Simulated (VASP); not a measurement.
**A single sheet of NbMoS4 in VASP**

Wanted: how a single sheet of NbMoS4 relaxes, and what it costs to take an electron out.

Method: LDA, spin-polarised, with small moments to start from; plane waves and PAW (S, Mo, Nb_pv), in VASP 6.6.1.

## Step 1: Set-up

The cell holds 6 atoms: 4 S, 1 Mo and 1 Nb. Cell: a = 5.703 Å, b = 3.286 Å, c = 18.118 Å, α = 90.0°, β = 90.0°, γ = 90.0°. It derives from NbMoS4. 1 sheet cut from a layered arrangement of the crystal. Vacuum lies along c.

Structure file:

```cif
data_structure
_symmetry_space_group_name_H-M 'P 1'
_symmetry_Int_Tables_number 1
_cell_length_a 5.7031
_cell_length_b 3.2861
_cell_length_c 18.1184
_cell_angle_alpha 90.000
_cell_angle_beta 90.000
_cell_angle_gamma 90.000
_cell_volume 339.55
loop_
_atom_site_label
_atom_site_type_symbol
_atom_site_fract_x
_atom_site_fract_y
_atom_site_fract_z
_atom_site_occupancy
S1 S 0.99041 0.00000 0.58606 1
S2 S 0.50203 0.50000 0.58384 1
S3 S 0.50216 0.50000 0.41612 1
S4 S 0.99033 0.00000 0.41394 1
Mo5 Mo 0.66642 0.00000 0.49993 1
Nb6 Nb 0.15754 0.50000 0.49987 1
```

## Step 2: Relaxing the slab

All atoms relax at the fixed cell.

Contents of INCAR:

```
SYSTEM = NbMoS4
PREC = Normal
ENCUT = 300
EDIFF = 1E-05
NELM = 120
ISMEAR = 0
SIGMA = 0.05
LREAL = .FALSE.
ALGO = Fast
GGA = CA
NBANDS = 29
ISPIN = 2
MAGMOM = 0.6 0.6 0 0 0 0
LMAXMIX = 4
LORBIT = 11
LWAVE = .FALSE.
LCHARG = .FALSE.
KPAR = 2
IBRION = 2
NSW = 40
ISIF = 2
EDIFFG = -0.03
POTIM = 0.4
MAXMIX = 40
IDIPOL = 3
LDIPOL = .TRUE.
DIPOL = 0.5 0.5 0.5
```

Contents of POSCAR:

```
NbMoS4
1.0
    5.7030694290      0.0000000000      0.0000000000
    0.0000000000      3.2860748100      0.0000000000
    0.0000000000      0.0000000000     18.1184382997
S Mo Nb
4 1 1
Direct
    0.9904068030      0.0000000000      0.5860570390
    0.5020289570      0.5000000000      0.5838360900
    0.5021627840      0.5000000000      0.4161242300
    0.9903267730      0.0000000000      0.4139429610
    0.6664211680      0.0000000000      0.4999334870
    0.1575429340      0.5000000000      0.4998689500
```

Contents of KPOINTS:

```
Automatic mesh
0
Gamma
4 7 1
0 0 0
```

Potentials, in the order of the species: S, Mo and Nb_pv (LDA family, release 64).

Run with:

```console
$ mpirun -np 2 vasp_std
```

The log of the run:

```text
[banner, memory and clock lines left out]
running    2 mpi-ranks, on    1 nodes
 distrk:  each k-point on    1 cores,    2 groups
 distr:  one band on    1 cores,    1 groups

 POSCAR found type information on POSCAR S MoNb
 POSCAR found :  3 types and       6 ions
 LDA part: xc-table for (Slater(with rela. corr.)+CA(PZ))
 , standard interpolation
 POSCAR, INCAR and KPOINTS ok, starting setup
 FFT: planning ... GRIDC
 FFT: planning ... GRID_SOFT
 FFT: planning ... GRID
 WAVECAR not read
 entering main loop
       N       E                     dE             d eps       ncg     rms          rms(c)
DAV:   1     0.225830301530E+03    0.22583E+03   -0.13170E+04  1600   0.711E+02
DAV:   2    -0.231919326576E+02   -0.24902E+03   -0.24375E+03  1961   0.234E+02
DAV:   3    -0.500835659945E+02   -0.26892E+02   -0.26521E+02  1691   0.751E+01
DAV:   4    -0.510880481149E+02   -0.10045E+01   -0.99758E+00  2112   0.188E+01
DAV:   5    -0.511087947280E+02   -0.20747E-01   -0.20716E-01  1858   0.229E+00    0.363E+01
RMM:   6    -0.483971767137E+02    0.27116E+01   -0.10279E+01  1545   0.145E+01    0.121E+01
RMM:   7    -0.482528148142E+02    0.14436E+00   -0.27986E+00  1430   0.837E+00    0.114E+01
RMM:   8    -0.479974573821E+02    0.25536E+00   -0.20288E+00  1525   0.636E+00    0.377E+00
RMM:   9    -0.477664834696E+02    0.23097E+00   -0.44674E-01  1609   0.397E+00    0.147E+00
RMM:  10    -0.477579399959E+02    0.85435E-02   -0.96838E-02  1431   0.176E+00    0.148E+00
RMM:  11    -0.477701879596E+02   -0.12248E-01   -0.35506E-02  1557   0.892E-01    0.630E-01
RMM:  12    -0.477683134918E+02    0.18745E-02   -0.12679E-02  1472   0.547E-01    0.345E-01
RMM:  13    -0.477767314826E+02   -0.84180E-02   -0.49511E-03  1651   0.303E-01    0.217E-01
RMM:  14    -0.477807410259E+02   -0.40095E-02   -0.15177E-03  1447   0.182E-01    0.126E-01
RMM:  15    -0.477812188772E+02   -0.47785E-03   -0.71479E-04  1647   0.115E-01    0.145E-01
RMM:  16    -0.477815858410E+02   -0.36696E-03   -0.12924E-04  1362   0.568E-02    0.749E-02
RMM:  17    -0.477820459250E+02   -0.46008E-03   -0.27710E-04  1355   0.574E-02    0.308E-02
RMM:  18    -0.477820693550E+02   -0.23430E-04   -0.27383E-05  1014   0.337E-02    0.213E-02
RMM:  19    -0.477821243949E+02   -0.55040E-04   -0.74462E-06   910   0.187E-02    0.128E-02
RMM:  20    -0.477821906618E+02   -0.66267E-04   -0.43437E-06   897   0.130E-02    0.566E-03
RMM:  21    -0.477822383205E+02   -0.47659E-04   -0.22964E-06   841   0.103E-02    0.516E-03
RMM:  22    -0.477822871793E+02   -0.48859E-04   -0.23156E-06   746   0.783E-03    0.457E-03
RMM:  23    -0.477823099327E+02   -0.22753E-04   -0.14414E-06   722   0.717E-03    0.175E-03
RMM:  24    -0.477823251351E+02   -0.15202E-04   -0.12491E-06   677   0.619E-03    0.224E-03
RMM:  25    -0.477823284476E+02   -0.33125E-05   -0.55376E-07   587   0.555E-03
   1 F= -.47782328E+02 E0= -.47780064E+02  d E =-.477823E+02  mag=    -0.0001
 curvature:   0.00 expect dE= 0.000E+00 dE for cont linesearch  0.000E+00
 trial: gam= 0.00000 g(F)=  0.221E-01 g(S)=  0.000E+00 ort = 0.000E+00 (trialstep = 0.100E+01)
 search vector abs. value=  0.221E-01
 bond charge predicted
       N       E                     dE             d eps       ncg     rms          rms(c)
DAV:   1    -0.477919676541E+02   -0.96425E-02   -0.95072E-01  1512   0.457E+00    0.730E-01
RMM:   2    -0.477928734180E+02   -0.90576E-03   -0.59260E-02  1522   0.177E+00    0.847E-01
RMM:   3    -0.477971758724E+02   -0.43025E-02   -0.11671E-02  1437   0.714E-01    0.237E-01
RMM:   4    -0.477969963934E+02    0.17948E-03   -0.29693E-03  1595   0.393E-01    0.252E-01
RMM:   5    -0.477972137472E+02   -0.21735E-03   -0.73153E-04  1612   0.146E-01    0.142E-01
RMM:   6    -0.477972291390E+02   -0.15392E-04   -0.34817E-04  1547   0.844E-02    0.935E-02
RMM:   7    -0.477972484501E+02   -0.19311E-04   -0.24793E-04  1482   0.675E-02    0.719E-02
RMM:   8    -0.477972703791E+02   -0.21929E-04   -0.94776E-05  1339   0.465E-02    0.567E-02
RMM:   9    -0.477973079383E+02   -0.37559E-04   -0.18590E-05   930   0.322E-02    0.269E-02
RMM:  10    -0.477973152509E+02   -0.73126E-05   -0.47222E-06   898   0.196E-02
   2 F= -.47797315E+02 E0= -.47795293E+02  d E =-.149868E-01  mag=    -0.0000
[...]
3 F= -.47799331E+02 E0= -.47797466E+02  d E =-.170028E-01  mag=    -0.0003
[...]
4 F= -.47799335E+02 E0= -.47797478E+02  d E =-.170067E-01  mag=    -0.0002
[...]
5 F= -.47799685E+02 E0= -.47797920E+02  d E =-.349784E-03  mag=    -0.0014
[...]
6 F= -.47799766E+02 E0= -.47798029E+02  d E =-.431203E-03  mag=     0.0000
 curvature:  -0.79 expect dE=-0.227E-03 dE for cont linesearch -0.406E-06
 trial: gam= 0.52875 g(F)=  0.286E-03 g(S)=  0.000E+00 ort = 0.165E-04 (trialstep = 0.119E+01)
 search vector abs. value=  0.451E-03
 bond charge predicted
       N       E                     dE             d eps       ncg     rms          rms(c)
DAV:   1    -0.477996599602E+02    0.10239E-03   -0.40389E-02  1392   0.134E+00    0.103E-01
RMM:   2    -0.477998268053E+02   -0.16685E-03   -0.36447E-03  1686   0.405E-01    0.154E-01
RMM:   3    -0.478000245213E+02   -0.19772E-03   -0.88262E-04  1715   0.193E-01    0.547E-02
RMM:   4    -0.478000458977E+02   -0.21376E-04   -0.17054E-04  1514   0.707E-02    0.450E-02
RMM:   5    -0.478000468502E+02   -0.95258E-06   -0.25689E-05   961   0.374E-02
   7 F= -.47800047E+02 E0= -.47798335E+02  d E =-.280543E-03  mag=     0.0001
 trial-energy change:   -0.000281  1 .order   -0.000248   -0.000351   -0.000145
 step:   2.0358(harm=  2.0358)  dis= 0.00403  next Energy=   -47.800066 (dE=-0.300E-03)
 reached required accuracy - stopping structural energy minimisation
```

The job ended after 39 s (2 MPI ranks of Intel Xeon 6975P-C (Granite Rapids), shared host; peak memory 0.44 GiB; 76 s of CPU time).

The logs omit lines about the potential files and the build; timing stands in the text.

Parts of OUTCAR (step 2):

```text
ion  position               nearest neighbor table
   1  0.990  0.000  0.586-   5 2.42   6 2.46   6 2.46
   2  0.502  0.500  0.584-   5 2.43   5 2.43   6 2.48
   3  0.502  0.500  0.416-   5 2.43   5 2.43   6 2.48
   4  0.990  0.000  0.414-   5 2.42   6 2.46   6 2.46
   5  0.666  0.000  0.500-   4 2.42   1 2.42   3 2.43   3 2.43   2 2.43   2 2.43   6 3.25   6 3.25
                             6 3.33   6 3.33
   6  0.158  0.500  0.500-   4 2.46   4 2.46   1 2.46   1 2.46   3 2.48   2 2.48   5 3.25   5 3.25
                             5 3.33   5 3.33

  LATTYP: Found a simple orthorhombic cell.
 ALAT       =     3.2860748100
 B/A-ratio  =     1.7355263525
 C/A-ratio  =     5.5137023188

 Subroutine GETGRP returns: Found  2 space group operations
 (whereof  2 operations were pure point group operations)

The static configuration has the point symmetry C_1h.

 Found     12 irreducible k-points:

   k-points           NKPTS =     12   k-points in BZ     NKDIM =     12   number of bands    NBANDS=     29

   dimension x,y,z NGX =    24 NGY =   14 NGZ =   80
   dimension x,y,z NGXF=    48 NGYF=   28 NGZF=  160

   ENCUT  =  300.0 eV  22.05 Ry    4.70 a.u.   8.05  4.64 25.59*2*pi/ulx,y,z

   NELECT =      41.0000    total number of electrons

 k-points in reciprocal lattice and weights: Automatic mesh
   0.00000000  0.00000000  0.00000000       0.036
   0.25000000  0.00000000  0.00000000       0.071
   0.50000000  0.00000000  0.00000000       0.036
   0.00000000  0.14285714  0.00000000       0.071
   0.25000000  0.14285714  0.00000000       0.143
   0.50000000  0.14285714  0.00000000       0.071
   0.00000000  0.28571429  0.00000000       0.071
   0.25000000  0.28571429  0.00000000       0.143
   0.50000000  0.28571429  0.00000000       0.071
   0.00000000  0.42857143  0.00000000       0.071
   0.25000000  0.42857143  0.00000000       0.143
   0.50000000  0.42857143  0.00000000       0.071

 dipolmoment           0.000000      0.000000      0.000129 electrons x Angstroem

 average (electrostatic) potential at core
       1 -94.1093       2 -94.2340       3 -94.2348       4 -94.1103       5 -46.3753
       6 -43.0490

 E-fermi :  -2.7921

 spin component 1
 k-point     1 :       0.0000    0.0000    0.0000
  band No.  band energies     occupation
    ...
     16      -4.1511      1.00000
     17      -4.0108      1.00000
     18      -3.8812      1.00000
     19      -3.7731      1.00000
     20      -3.0289      1.00000
     21      -2.0292      0.00000
     22      -0.3439      0.00000
     23       0.0855      0.00000
     24       0.1025      0.00000
     25       0.1783      0.00000
    ...

 k-point     2 :       0.2500    0.0000    0.0000
  band No.  band energies     occupation
    ...
     16      -4.4345      1.00000
     17      -3.9866      1.00000
     18      -3.9820      1.00000
     19      -3.4805      1.00000
     20      -3.2602      1.00000
     21      -2.2448      0.00000
     22      -0.3746      0.00000
     23      -0.1053      0.00000
     24      -0.0728      0.00000
     25       0.4496      0.00000
    ...

 k-point     3 :       0.5000    0.0000    0.0000
  band No.  band energies     occupation
    ...
     16      -4.7890      1.00000
     17      -4.3713      1.00000
     18      -3.7381      1.00000
     19      -3.5765      1.00000
     20      -3.1383      1.00000
     21      -2.7647      0.21895
     22      -0.3693      0.00000
     23      -0.2977      0.00000
     24       0.0730      0.00000
     25       0.2599      0.00000
    ...

 k-point     4 :       0.0000    0.1429    0.0000
  band No.  band energies     occupation
    ...
     16      -4.6757      1.00000
     17      -4.5940      1.00000
     18      -4.0302      1.00000
     19      -3.4694      1.00000
     20      -2.8818      0.99438
     21      -2.2203      0.00000
     22      -0.5258      0.00000
     23      -0.0449      0.00000
     24       0.1053      0.00000
     25       0.4081      0.00000
    ...

 k-point     5 :       0.2500    0.1429    0.0000
  band No.  band energies     occupation
    ...
     16      -4.7774      1.00000
     17      -4.6735      1.00000
     18      -3.8618      1.00000
     19      -3.4180      1.00000
     20      -3.1442      1.00000
     21      -2.4807      0.00000
     22      -0.3994      0.00000
     23      -0.1349      0.00000
     24      -0.0980      0.00000
     25       0.3350      0.00000
    ...

 k-point     6 :       0.5000    0.1429    0.0000
  band No.  band energies     occupation
    ...
     17      -4.5648      1.00000
     18      -3.5380      1.00000
     19      -3.3644      1.00000
     20      -3.2324      1.00000
     21      -2.8928      0.99780
     22      -0.6026      0.00000
     23      -0.2089      0.00000
     24      -0.1239      0.00000
     25       0.1208      0.00000
     26       0.3933      0.00000
    ...

  Total       -4.2020503     -3.6231139     -0.3497515      0.0000000      0.0000000      0.0003271
  in kB      -19.8273634    -17.0956535     -1.6503017      0.0000000      0.0000000      0.0015436
  external PRESSURE =     -12.8577729 kB  Pullay stress =       0.0000000 kB

  energy-cutoff  :      300.00
  volume of cell :      339.55
      direct lattice vectors                 reciprocal lattice vectors
     5.703069429  0.000000000  0.000000000     0.175344174  0.000000000  0.000000000
     0.000000000  3.286074810  0.000000000     0.000000000  0.304314435  0.000000000
     0.000000000  0.000000000 18.118438300     0.000000000  0.000000000  0.055192395

 POSITION                                       TOTAL-FORCE (eV/Angst)
 -----------------------------------------------------------------------------------
      5.64417      0.00000     10.59054        -0.005710      0.000000     -0.004551
      2.86755      1.64304     10.56100        -0.004471      0.000000      0.013512
      2.86775      1.64304      7.55633        -0.003905      0.000000     -0.020531
      5.64395      0.00000      7.52650        -0.006796      0.000000     -0.001975
      3.79256      0.00000      9.05850        -0.003512      0.000000      0.005978
      0.90639      1.64304      9.05815         0.024394      0.000000      0.007567
 -----------------------------------------------------------------------------------
    total drift:                               -0.008823      0.000000     -0.005219

  FREE ENERGIE OF THE ION-ELECTRON SYSTEM (eV)
  ---------------------------------------------------
  free  energy   TOTEN  =       -47.8000468502 eV

  energy  without entropy=      -47.7966231107  energy(sigma->0) =      -47.79833498

 reached required accuracy - stopping structural energy minimisation

 vacuum level on the upper side and lower side of the slab         3.351         3.350

 total charge
# of ion       s       p       d       tot
------------------------------------------
    1        1.355   2.363   0.000   3.718
    2        1.356   2.341   0.000   3.698
    3        1.356   2.341   0.000   3.698
    4        1.355   2.363   0.000   3.718
    5        0.417   0.597   4.398   5.412
    6        0.352   6.436   3.109   9.897
--------------------------------------------------
tot          6.192  16.441   7.507  30.140

 magnetization (x)
# of ion       s       p       d       tot
------------------------------------------
    1        0.000   0.000   0.000   0.000
    2        0.000   0.000   0.000   0.000
    3        0.000   0.000   0.000   0.000
    4        0.000   0.000   0.000   0.000
    5       -0.000  -0.000  -0.000  -0.000
    6       -0.000  -0.000  -0.000  -0.000
--------------------------------------------------
tot          0.000   0.000  -0.000   0.000

[... 5 further parts left out ...]
```

CONTCAR:

```
NbMoS4
   1.00000000000000
     5.7030694290000001    0.0000000000000000    0.0000000000000000
     0.0000000000000000    3.2860748100000001    0.0000000000000000
     0.0000000000000000    0.0000000000000000   18.1184382996999993
  S               Mo              Nb
     4     1     1
Direct
     0.9896718586994466    0.0000000000000000    0.5845170483351687
     0.5028079185767202    0.5000000000000000    0.5828871561531695
     0.5028437931279991    0.5000000000000000    0.4170517239481047
     0.9896333434219196    0.0000000000000000    0.4154055804792910
     0.6650025507014800    0.0000000000000000    0.4999602133763985
     0.1589299544724305    0.5000000000000000    0.4999410347078596
```

The moments of the start collapse, so the state is non-magnetic; other starts or orders were not tried. The data set Mo keeps the semicore shell frozen, which is cheaper and a little less accurate. The run keeps the 2 symmetry operations of its start, so it cannot find a distortion of lower symmetry.

Step by step:

| step | energy less that of the first step (eV) | largest force (eV/Å) |
| --- | --- | --- |
| 1 | 0.0000 | 0.4185 |
| 2 | -0.0150 | 0.1602 |
| 3 | -0.0170 | 0.0671 |
| 4 | -0.0170 | 0.0675 |
| 5 | -0.0174 | 0.0379 |
| 6 | -0.0174 | 0.0566 |
| 7 | -0.0177 | 0.0255 |

The atoms that moved most (Å):

| atom | dx | dy | dz | length |
| --- | --- | --- | --- | --- |
| S1 | -0.004 | 0.000 | -0.028 | 0.028 |
| S4 | -0.004 | 0.000 | 0.027 | 0.027 |
| S2 | 0.004 | 0.000 | -0.017 | 0.018 |
| S3 | 0.004 | 0.000 | 0.017 | 0.017 |
| Mo5 | -0.008 | 0.000 | 0.000 | 0.008 |
| Nb6 | 0.008 | 0.000 | 0.001 | 0.008 |

The relaxed structure:

```cif
data_structure
_symmetry_space_group_name_H-M 'P 1'
_symmetry_Int_Tables_number 1
_cell_length_a 5.7031
_cell_length_b 3.2861
_cell_length_c 18.1184
_cell_angle_alpha 90.000
_cell_angle_beta 90.000
_cell_angle_gamma 90.000
_cell_volume 339.55
loop_
_atom_site_label
_atom_site_type_symbol
_atom_site_fract_x
_atom_site_fract_y
_atom_site_fract_z
_atom_site_occupancy
S1 S 0.98967 0.00000 0.58452 1
S2 S 0.50281 0.50000 0.58289 1
S3 S 0.50284 0.50000 0.41705 1
S4 S 0.98963 0.00000 0.41541 1
Mo5 Mo 0.66500 0.00000 0.49996 1
Nb6 Nb 0.15893 0.50000 0.49994 1
```

This step gave:

| Quantity | Value |
| --- | --- |
| electronic cycles | 55 |
| electrons | 41 |
| free energy (TOTEN) | -47.80 eV |
| energy at zero smearing | -47.80 eV |
| Fermi energy | -2.792 eV |
| metallic | yes |
| dipole moment | 0, 0, 1.29e-4 e·Å |

The spin moment in the PAW sphere vanishes on all atoms.

The run ended after 7 ionic steps, 0.018 eV below its first step, once the forces on the free atoms met EDIFFG = -0.03.

(Continued in part 2 of 3.)

[Lines on the potential files, build, host, timing and source positions are cut from VASP's logs without a mark.]

[Logs are printed without paths, hosts, clocks, repeated set-up lines and the standing remarks that a program may print on its own settings, such as how far it seeks lower states.]

[Hosts, paths, dates, database ids (printed as entryN), source tags and the programs' standing remarks are cut or masked in the printed files.]

[Runs that stopped without an error message from VASP are left out.]

[In band tables of VASP the shares of atoms and orbitals are scaled to a sum of 1 inside the atoms' spheres.]
